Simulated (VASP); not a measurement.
# AlN: quasiparticle gap under strain, part 3 of 5

Wanted: the deformation potential of the gap of AlN, from G0W0. The cell is of the wurtzite type, one of the forms listed for this formula. The start is a cell from a database of measured crystal structures.

VASP 6.6.1, plane waves and PAW; the level of theory is named at each step.

So far, gap on the k-mesh (eV): step 4 (empty bands) 4.18.

The database entry behind the starting cell differs from later determinations by our own check (inner coordinate u about 0.002 short), so it need not match the best structure at ambient conditions.

**5. G0W0**

This step: G0W0 on PBE; plane waves and PAW (Al_GW, N_GW) (VASP 6.6.1).

G0W0 keeps orbitals and screening fixed and shifts each of the lowest NBANDSGW levels once.

INCAR reads:

```
SYSTEM = AlN
PREC = Accurate
ENCUT = 450
ISMEAR = 0
SIGMA = 0.01
LREAL = .FALSE.
GGA = PE
NBANDS = 176
ALGO = EVGW0
NELMGW = 1
ENCUTGW = 150
NOMEGA = 48
PRECFOCK = Fast
NBANDSGW = 16
LWAVE = .FALSE.
LCHARG = .FALSE.
```

POSCAR reads:

```
AlN
1.0
    3.1130000000      0.0000000000      0.0000000000
   -1.5565000000      2.6959370820      0.0000000000
    0.0000000000      0.0000000000      4.9810000000
Al N
2 2
Direct
    0.6666666667      0.3333333333      0.4990015937
    0.3333333333      0.6666666667      0.9990015937
    0.6666666667      0.3333333333      0.8809984063
    0.3333333333      0.6666666667      0.3809984063
```

KPOINTS reads:

```
Automatic mesh
0
Gamma
6 6 4
0 0 0
```

Potentials, in the order of the species: Al_GW and N_GW (PBE family, release 64).

On the command line:

```sh
> mpirun -np 8 vasp_std
```

Output:

```text
[banner, memory and clock lines left out]
running    8 mpi-ranks, on    1 nodes
 distrk:  each k-point on    8 cores,    1 groups
 distr:  one band on    1 cores,    8 groups

 POSCAR found type information on POSCAR AlN
 POSCAR found :  2 types and       4 ions
 [... a notice as in an earlier step ...]

|                                                                             |
|           W    W    AA    RRRRR   N    N  II  N    N   GGGG   !!!           |
|           W    W   A  A   R    R  NN   N  II  NN   N  G    G  !!!           |
|           W    W  A    A  R    R  N N  N  II  N N  N  G       !!!           |
|           W WW W  AAAAAA  RRRRR   N  N N  II  N  N N  G  GGG   !            |
|           WW  WW  A    A  R   R   N   NN  II  N   NN  G    G                |
|           W    W  A    A  R    R  N    N  II  N    N   GGGG   !!!           |
|                                                                             |
|     The default for ENCUTGWSOFT is different in this version of VASP.       |
|     please manually set ENCUTGWSOFT =150 in the INCAR file.                 |
|                                                                             |

 LDA part: xc-table for (Slater+PW92), standard interpolation
 found WAVECAR, reading the header
 POSCAR, INCAR and KPOINTS ok, starting setup
 FFT: planning ... GRIDC
 FFT: planning ... GRID_SOFT
 FFT: planning ... GRID
 reading WAVECAR
 the WAVECAR file was read successfully
 initial charge from wavefunction
 available memory per node:    124.79 GB, setting MAXMEM to    127788

 The Fermi energy was updated, please check that it is located mid-gap
 values below the HOMO (VB) or above the LUMO (CB) will cause erroneous energies
 E-fermi :   7.2310

 calculate exact exchange contribution
 the WAVEDER file was read successfully
energies w=
    0.000    0.000    0.794    0.000    1.586    0.000    2.370    0.000
    3.146    0.000    3.911    0.000    4.664    0.000    5.403    0.000
    6.128    0.000    6.839    0.000    7.539    0.000    8.226    0.000
    8.904    0.000    9.574    0.000   10.238    0.000   10.898    0.000
   11.556    0.000   12.217    0.000   12.881    0.000   13.553    0.000
   14.236    0.000   14.933    0.000   15.648    0.000   16.387    0.000
   17.154    0.000   17.955    0.000   18.797    0.000   19.688    0.000
   20.637    0.000   21.656    0.000   22.758    0.000   23.959    0.000
   25.282    0.000   26.750    0.000   28.398    0.000   30.269    0.000
   32.419    0.000   34.924    0.000   37.891    0.000   41.466    0.000
   45.869    0.000   51.431    0.000   58.680    0.000   68.520    0.000
   82.622    0.000  104.468    0.000  142.718    0.000  226.532    0.000
 responsefunction array rank=     184
 LDA part: xc-table for (Slater+PW92), standard interpolation

 min. memory requirement per mpi rank    192.4 MB, per node   1539.3 MB

 allocating   6 responsefunctions rank=   184
 shmem allocating  48 responsefunctions rank=   184
 response function shared by NCSHMEM nodes    1
 Doing            6  frequencies on each core in blocks of           48
NQ=   1    0.0000    0.0000    0.0000,
|.........|.........|.........|.........|.........|.........|.........|.........
 performed        505000 updates of chi_q(r,r)
 total number of BLAS operations        102.20 Gflops
NQ=   2    0.1667    0.0000    0.0000,
|.........|.........|.........|.........|.........|.........|.........|.........
 performed       1398000 updates of chi_q(r,r)
 total number of BLAS operations        306.46 Gflops
NQ=   3    0.3333    0.0000    0.0000,
|.........|.........|.........|.........|.........|.........|.........|.........
 performed       2291000 updates of chi_q(r,r)
 total number of BLAS operations        518.04 Gflops
NQ=   4    0.5000    0.0000    0.0000,
|.........|.........|.........|.........|.........|.........|.........|.........
 performed       2982000 updates of chi_q(r,r)
 total number of BLAS operations        677.84 Gflops
NQ=   5    0.1667    0.1667    0.0000,
|.........|.........|.........|.........|.........|.........|.........|.........
 performed       3909000 updates of chi_q(r,r)
 total number of BLAS operations        884.83 Gflops
NQ=   6    0.3333    0.1667    0.0000,
|.........|.........|.........|.........|.........|.........|.........|.........
 performed       4971000 updates of chi_q(r,r)
 total number of BLAS operations       1157.29 Gflops
NQ=   7    0.3333    0.3333    0.0000,
|.........|.........|.........|.........|.........|.........|.........|.........
 performed       5572000 updates of chi_q(r,r)
 total number of BLAS operations       1318.32 Gflops
NQ=   8    0.0000    0.0000    0.2500,
|.........|.........|.........|.........|.........|.........|.........|.........
 performed       6116000 updates of chi_q(r,r)
 total number of BLAS operations       1456.41 Gflops
NQ=   9    0.1667    0.0000    0.2500,
|.........|.........|.........|.........|.........|.........|.........|.........
 performed       7111000 updates of chi_q(r,r)
 total number of BLAS operations       1683.83 Gflops
NQ=  10    0.3333    0.0000    0.2500,
|.........|.........|.........|.........|.........|.........|.........|.........
 performed       8106000 updates of chi_q(r,r)
 total number of BLAS operations       1927.68 Gflops
NQ=  11    0.5000    0.0000    0.2500,
|.........|.........|.........|.........|.........|.........|.........|.........
 performed       8898000 updates of chi_q(r,r)
 total number of BLAS operations       2124.09 Gflops
NQ=  12    0.1667    0.1667    0.2500,
|.........|.........|.........|.........|.........|.........|.........|.........
 performed       9960000 updates of chi_q(r,r)
 total number of BLAS operations       2384.50 Gflops
NQ=  13    0.3333    0.1667    0.2500,
|.........|.........|.........|.........|.........|.........|.........|.........
 performed      11158000 updates of chi_q(r,r)
 total number of BLAS operations       2688.18 Gflops
NQ=  14    0.3333    0.3333    0.2500,
|.........|.........|.........|.........|.........|.........|.........|.........
 performed      11815000 updates of chi_q(r,r)
 total number of BLAS operations       2858.58 Gflops
NQ=  15    0.0000    0.0000    0.5000,
|.........|.........|.........|.........|.........|.........|.........|.........
 performed      12320000 updates of chi_q(r,r)
 total number of BLAS operations       2986.67 Gflops
NQ=  16    0.1667    0.0000    0.5000,
|.........|.........|.........|.........|.........|.........|.........|.........
 performed      13213000 updates of chi_q(r,r)
 total number of BLAS operations       3203.20 Gflops
NQ=  17    0.3333    0.0000    0.5000,
|.........|.........|.........|.........|.........|.........|.........|.........
 performed      14106000 updates of chi_q(r,r)
 total number of BLAS operations       3409.88 Gflops
NQ=  18    0.5000    0.0000    0.5000,
|.........|.........|.........|.........|.........|.........|.........|.........
 performed      14797000 updates of chi_q(r,r)
 total number of BLAS operations       3589.04 Gflops
NQ=  19    0.1667    0.1667    0.5000,
|.........|.........|.........|.........|.........|.........|.........|.........
 performed      15724000 updates of chi_q(r,r)
 total number of BLAS operations       3818.94 Gflops
NQ=  20    0.3333    0.1667    0.5000,
|.........|.........|.........|.........|.........|.........|.........|.........
 performed      16786000 updates of chi_q(r,r)
 total number of BLAS operations       4070.50 Gflops
NQ=  21    0.3333    0.3333    0.5000,
|.........|.........|.........|.........|.........|.........|.........|.........
 performed      17387000 updates of chi_q(r,r)
 total number of BLAS operations       4226.30 Gflops
 resolving degeneracies of screened two electron integrals

 calculate QP shifts <psi_nk| G(iteration)W_0 |psi_nk>: iteration 1
 entering main loop
```

It took 2.4 min on 8 MPI ranks of Intel Xeon 6975P-C (Granite Rapids), shared host; peak memory 2 GiB.

OUTCAR, selected parts (step 5):

```text
   k-points           NKPTS =     21   k-points in BZ     NKDIM =    144   number of bands    NBANDS=    176

   NELECT =      16.0000    total number of electrons

 E-fermi :   7.2310

 QP shifts <psi_nk| G(iteration)W_0 |psi_nk>: iteration 1
 for sc-GW calculations column KS-energies equals QP-energies in previous step
 and V_xc(KS)=  KS-energies - (<T + V_ion + V_H > + <T+V_H+V_ion>^1  + <V_x>^1)
 k-point   1 :       0.0000    0.0000    0.0000
  band No.  KS-energies  QP-energies   sigma(KS)   V_xc(KS)     V^pw_x(r,r')   Z            occupation Imag(sigma)
    ...
      5       4.2569       3.2725     -17.5770     -16.3058     -20.6048       0.7743       2.0000       0.0979
      6       4.9123       4.0165     -17.9222     -16.7723     -20.7990       0.7791       2.0000       0.0924
      7       4.9123       4.0165     -17.9222     -16.7723     -20.7990       0.7791       2.0000       0.0924
      8       5.1387       4.2862     -17.9703     -16.8750     -20.7862       0.7783       2.0000       0.0910
      9       9.3234      10.0758     -11.5742     -12.5002      -7.8540       0.8126       0.0000      -0.0671
     10      11.7716      12.6110      -9.9405     -10.9668      -5.7003       0.8179       0.0000      -0.0813
     11      15.7407      16.8680     -12.4724     -13.9654      -7.1114       0.7551       0.0000      -0.1608
     12      16.2613      17.1243      -8.8213      -9.8953      -3.9429       0.8036       0.0000      -0.1264
    ...

 k-point   2 :       0.1667    0.0000    0.0000
  band No.  KS-energies  QP-energies   sigma(KS)   V_xc(KS)     V^pw_x(r,r')   Z            occupation Imag(sigma)
    ...
      5       3.6257       2.6150     -16.9528     -15.6450     -19.9323       0.7728       2.0000       0.1009
      6       3.8678       2.8300     -17.2503     -15.9056     -20.3281       0.7718       2.0000       0.1005
      7       4.8318       3.9258     -17.9111     -16.7462     -20.8151       0.7778       2.0000       0.0931
      8       4.9639       4.0855     -17.8577     -16.7274     -20.7127       0.7772       2.0000       0.0921
      9      10.5988      11.4434     -12.1919     -13.2436      -8.3606       0.8031       0.0000      -0.0708
     10      12.8311      13.7332     -10.2211     -11.3332      -5.8352       0.8112       0.0000      -0.0880
     11      14.3150      15.2016     -10.5146     -11.6404      -5.6809       0.7875       0.0000      -0.1222
     12      14.8912      15.7729      -9.7603     -10.8646      -4.9678       0.7984       0.0000      -0.1163
    ...

[... 8 parts as in an earlier step ...]

[... 7 further parts left out ...]
```

Numbers from this step:

```yaml
quasiparticle_gap_on_the_mesh: 5.790 eV
smallest_direct_quasiparticle_gap_on_the_mesh: 5.790 eV
gap_of_the_starting_orbitals_on_the_mesh: 4.185 eV
```

GW takes the gap from 4.185 to 5.790 eV. The value holds for 176 bands, ENCUTGW = 150 eV and this mesh, and isn't shown to be converged in them.

**6. Ground state of a strained cell, scale 0.98**

This step: PBE; plane waves and PAW (Al_GW, N_GW) (VASP 6.6.1).

The two in-plane lattice vectors are scaled by 0.98, at the same cutoff, mesh and band count, and the chain is run again.

INCAR reads:

```
SYSTEM = AlN
PREC = Accurate
ENCUT = 450
EDIFF = 1E-08
NELM = 100
ISMEAR = 0
SIGMA = 0.01
LREAL = .FALSE.
ALGO = Normal
GGA = PE
NBANDS = 14
LORBIT = 11
LWAVE = .TRUE.
LCHARG = .FALSE.
KPAR = 8
```

POSCAR, as its differences from that of step 5:

```diff
@@ -2,4 +2,4 @@
 1.0
-    3.1130000000      0.0000000000      0.0000000000
-   -1.5565000000      2.6959370820      0.0000000000
+    3.0507400000      0.0000000000      0.0000000000
+   -1.5253700000      2.6420183404      0.0000000000
     0.0000000000      0.0000000000      4.9810000000
```

KPOINTS is that of step 5.

On the command line:

```sh
> mpirun -np 8 vasp_std
```

Output:

```text
[... set-up lines as in an earlier step ...]
 entering main loop
       N       E                     dE             d eps       ncg     rms          rms(c)
DAV:   1     0.576073035087E+02    0.57607E+02   -0.69574E+03   588   0.928E+02
DAV:   2    -0.301812790708E+02   -0.87789E+02   -0.78744E+02   896   0.263E+02
DAV:   3    -0.345389743829E+02   -0.43577E+01   -0.43315E+01   798   0.514E+01
DAV:   4    -0.345950198751E+02   -0.56045E-01   -0.56029E-01   720   0.771E+00
DAV:   5    -0.345965854703E+02   -0.15656E-02   -0.15652E-02   816   0.108E+00    0.123E+01
DAV:   6    -0.297451182328E+02    0.48515E+01   -0.13092E+01   858   0.360E+01    0.300E+00
DAV:   7    -0.297334731646E+02    0.11645E-01   -0.62210E-01   708   0.546E+00    0.209E+00
DAV:   8    -0.297257874563E+02    0.76857E-02   -0.77016E-02   648   0.459E+00    0.530E-01
DAV:   9    -0.297205200225E+02    0.52674E-02   -0.21541E-02   950   0.169E+00    0.106E-01
DAV:  10    -0.297207422447E+02   -0.22222E-03   -0.10644E-03   654   0.268E-01    0.683E-02
DAV:  11    -0.297206954132E+02    0.46832E-04   -0.23621E-04   952   0.175E-01    0.801E-03
DAV:  12    -0.297206979941E+02   -0.25809E-05   -0.76386E-06   744   0.205E-02    0.638E-03
DAV:  13    -0.297206972640E+02    0.73014E-06   -0.39765E-06   962   0.201E-02    0.820E-04
DAV:  14    -0.297206973042E+02   -0.40224E-07   -0.13025E-07   744   0.333E-03    0.410E-04
DAV:  15    -0.297206973089E+02   -0.46713E-08   -0.33117E-09   642   0.679E-04
   1 F= -.29720697E+02 E0= -.29720697E+02  d E =-.434756E-21
 writing wavefunctions
```

Run time: 3.2 s. Hardware: 8 MPI ranks; peak memory 1.2 GiB; 16 s of CPU time.

Parts of OUTCAR (step 6):

```text
   ENCUT  =  450.0 eV  33.07 Ry    5.75 a.u.   5.28  5.28  8.62*2*pi/ulx,y,z

   NELECT =      16.0000    total number of electrons

 E-fermi :   5.4796

 k-point     1 :       0.0000    0.0000    0.0000
  band No.  band energies     occupation
    ...
      4       4.6750      2.00000
      5       4.6750      2.00000
      6       5.2825      2.00000
      7       5.2825      2.00000
      8       5.4171      2.00000
      9      10.0087      0.00000
     10      12.6832      0.00000
     11      16.3205      0.00000
     12      17.1062      0.00000
     13      17.1062      0.00000
    ...

  Total        3.4266559      3.4266559      1.0675121      0.0000000     -0.0000000      0.0000000
  in kB      136.7487972    136.7487972     42.6015903      0.0000000     -0.0000000      0.0000000
  external PRESSURE =     105.3663949 kB  Pullay stress =       0.0000000 kB

 POSITION                                       TOTAL-FORCE (eV/Angst)
 -----------------------------------------------------------------------------------
      1.52537      0.88067      2.48553         0.000000     -0.000000      0.252923
     -0.00000      1.76135      4.97603         0.000000      0.000000      0.252923
      1.52537      0.88067      4.38825        -0.000000     -0.000000     -0.252923
     -0.00000      1.76135      1.89775         0.000000      0.000000     -0.252923
 -----------------------------------------------------------------------------------
    total drift:                               -0.000000     -0.000000      0.000475

  FREE ENERGIE OF THE ION-ELECTRON SYSTEM (eV)
  ---------------------------------------------------
  free  energy   TOTEN  =       -29.7206973089 eV

  energy  without entropy=      -29.7206973089  energy(sigma->0) =      -29.72069731

[... 4 parts as in an earlier step ...]

[... 12 further parts left out ...]
```

Numbers from this step:

```yaml
free_energy_toten: -29.72 eV
fermi_energy: 5.480 eV
pressure: 10.54 GPa
gap_on_the_k_mesh: 4.592 eV
least_direct_gap_on_the_k_mesh: 4.592 eV
```

The run ends at a pressure of 10.54 GPa, with forces up to 0.25 eV/Å.

**7. Empty bands, scale 0.98**

The empty bands are made again, for the run that follows.

INCAR reads:

```
SYSTEM = AlN
PREC = Accurate
ENCUT = 450
ISMEAR = 0
SIGMA = 0.01
LREAL = .FALSE.
GGA = PE
NBANDS = 176
ALGO = Exact
NELM = 1
LWAVE = .TRUE.
LCHARG = .FALSE.
LOPTICS = .TRUE.
NEDOS = 1000
CSHIFT = 0.1
```

POSCAR is that of step 6.

KPOINTS is that of step 6.

On the command line:

```sh
> mpirun -np 8 vasp_std
```

Output:

```text
[... set-up lines as in an earlier step ...]
 entering main loop
       N       E                     dE             d eps       ncg     rms          rms(c)
DIA:   1    -0.297206973121E+02   -0.29721E+02    0.00000E+00     0   0.000E+00
   1 F= -.29720697E+02 E0= -.29720697E+02  d E =-.668371E-54
 writing wavefunctions
 optical routines
 imaginary and real dielectric function
 recalculating local potential from charge density
 direction            1
 direction            2
 direction            3
```

It took 6.6 s on 8 MPI ranks; peak memory 1.3 GiB.

Parts of OUTCAR (step 7):

```text
  Total        3.4255589      3.4255589      1.0663929     -0.0000000     -0.0000000      0.0000000
  in kB      136.7050174    136.7050174     42.5569260     -0.0000000     -0.0000000      0.0000000
  external PRESSURE =     105.3223203 kB  Pullay stress =       0.0000000 kB

 POSITION                                       TOTAL-FORCE (eV/Angst)
 -----------------------------------------------------------------------------------
      1.52537      0.88067      2.48553         0.000000     -0.000000      0.252944
     -0.00000      1.76135      4.97603        -0.000000      0.000000      0.252944
      1.52537      0.88067      4.38825        -0.000000      0.000000     -0.252944
     -0.00000      1.76135      1.89775        -0.000000      0.000000     -0.252944
 -----------------------------------------------------------------------------------
    total drift:                               -0.000000     -0.000000      0.000425

  FREE ENERGIE OF THE ION-ELECTRON SYSTEM (eV)
  ---------------------------------------------------
  free  energy   TOTEN  =       -29.7206973121 eV

  energy  without entropy=      -29.7206973121  energy(sigma->0) =      -29.72069731

[... 2 parts as in an earlier step ...]

[... 1 further part left out ...]
[key lines of the parts left out:]
E-fermi :   5.5242
```

(Continued in part 4 of 5.)

[Lines on the potential files, build, host, timing and source positions are cut from VASP's logs without a mark.]

[Logs are printed without paths, hosts, clocks, repeated set-up lines and the standing remarks that a program may print on its own settings, such as how far it seeks lower states.]

[Hosts, paths, dates, database ids (printed as entryN), source tags and the programs' standing remarks are cut or masked in the printed files.]

[Pressures printed for these runs are not shown converged in the cutoff: they can be off by several GPa and have the wrong sign.]

[In band tables of VASP the shares of atoms and orbitals are scaled to a sum of 1 inside the atoms' spheres.]
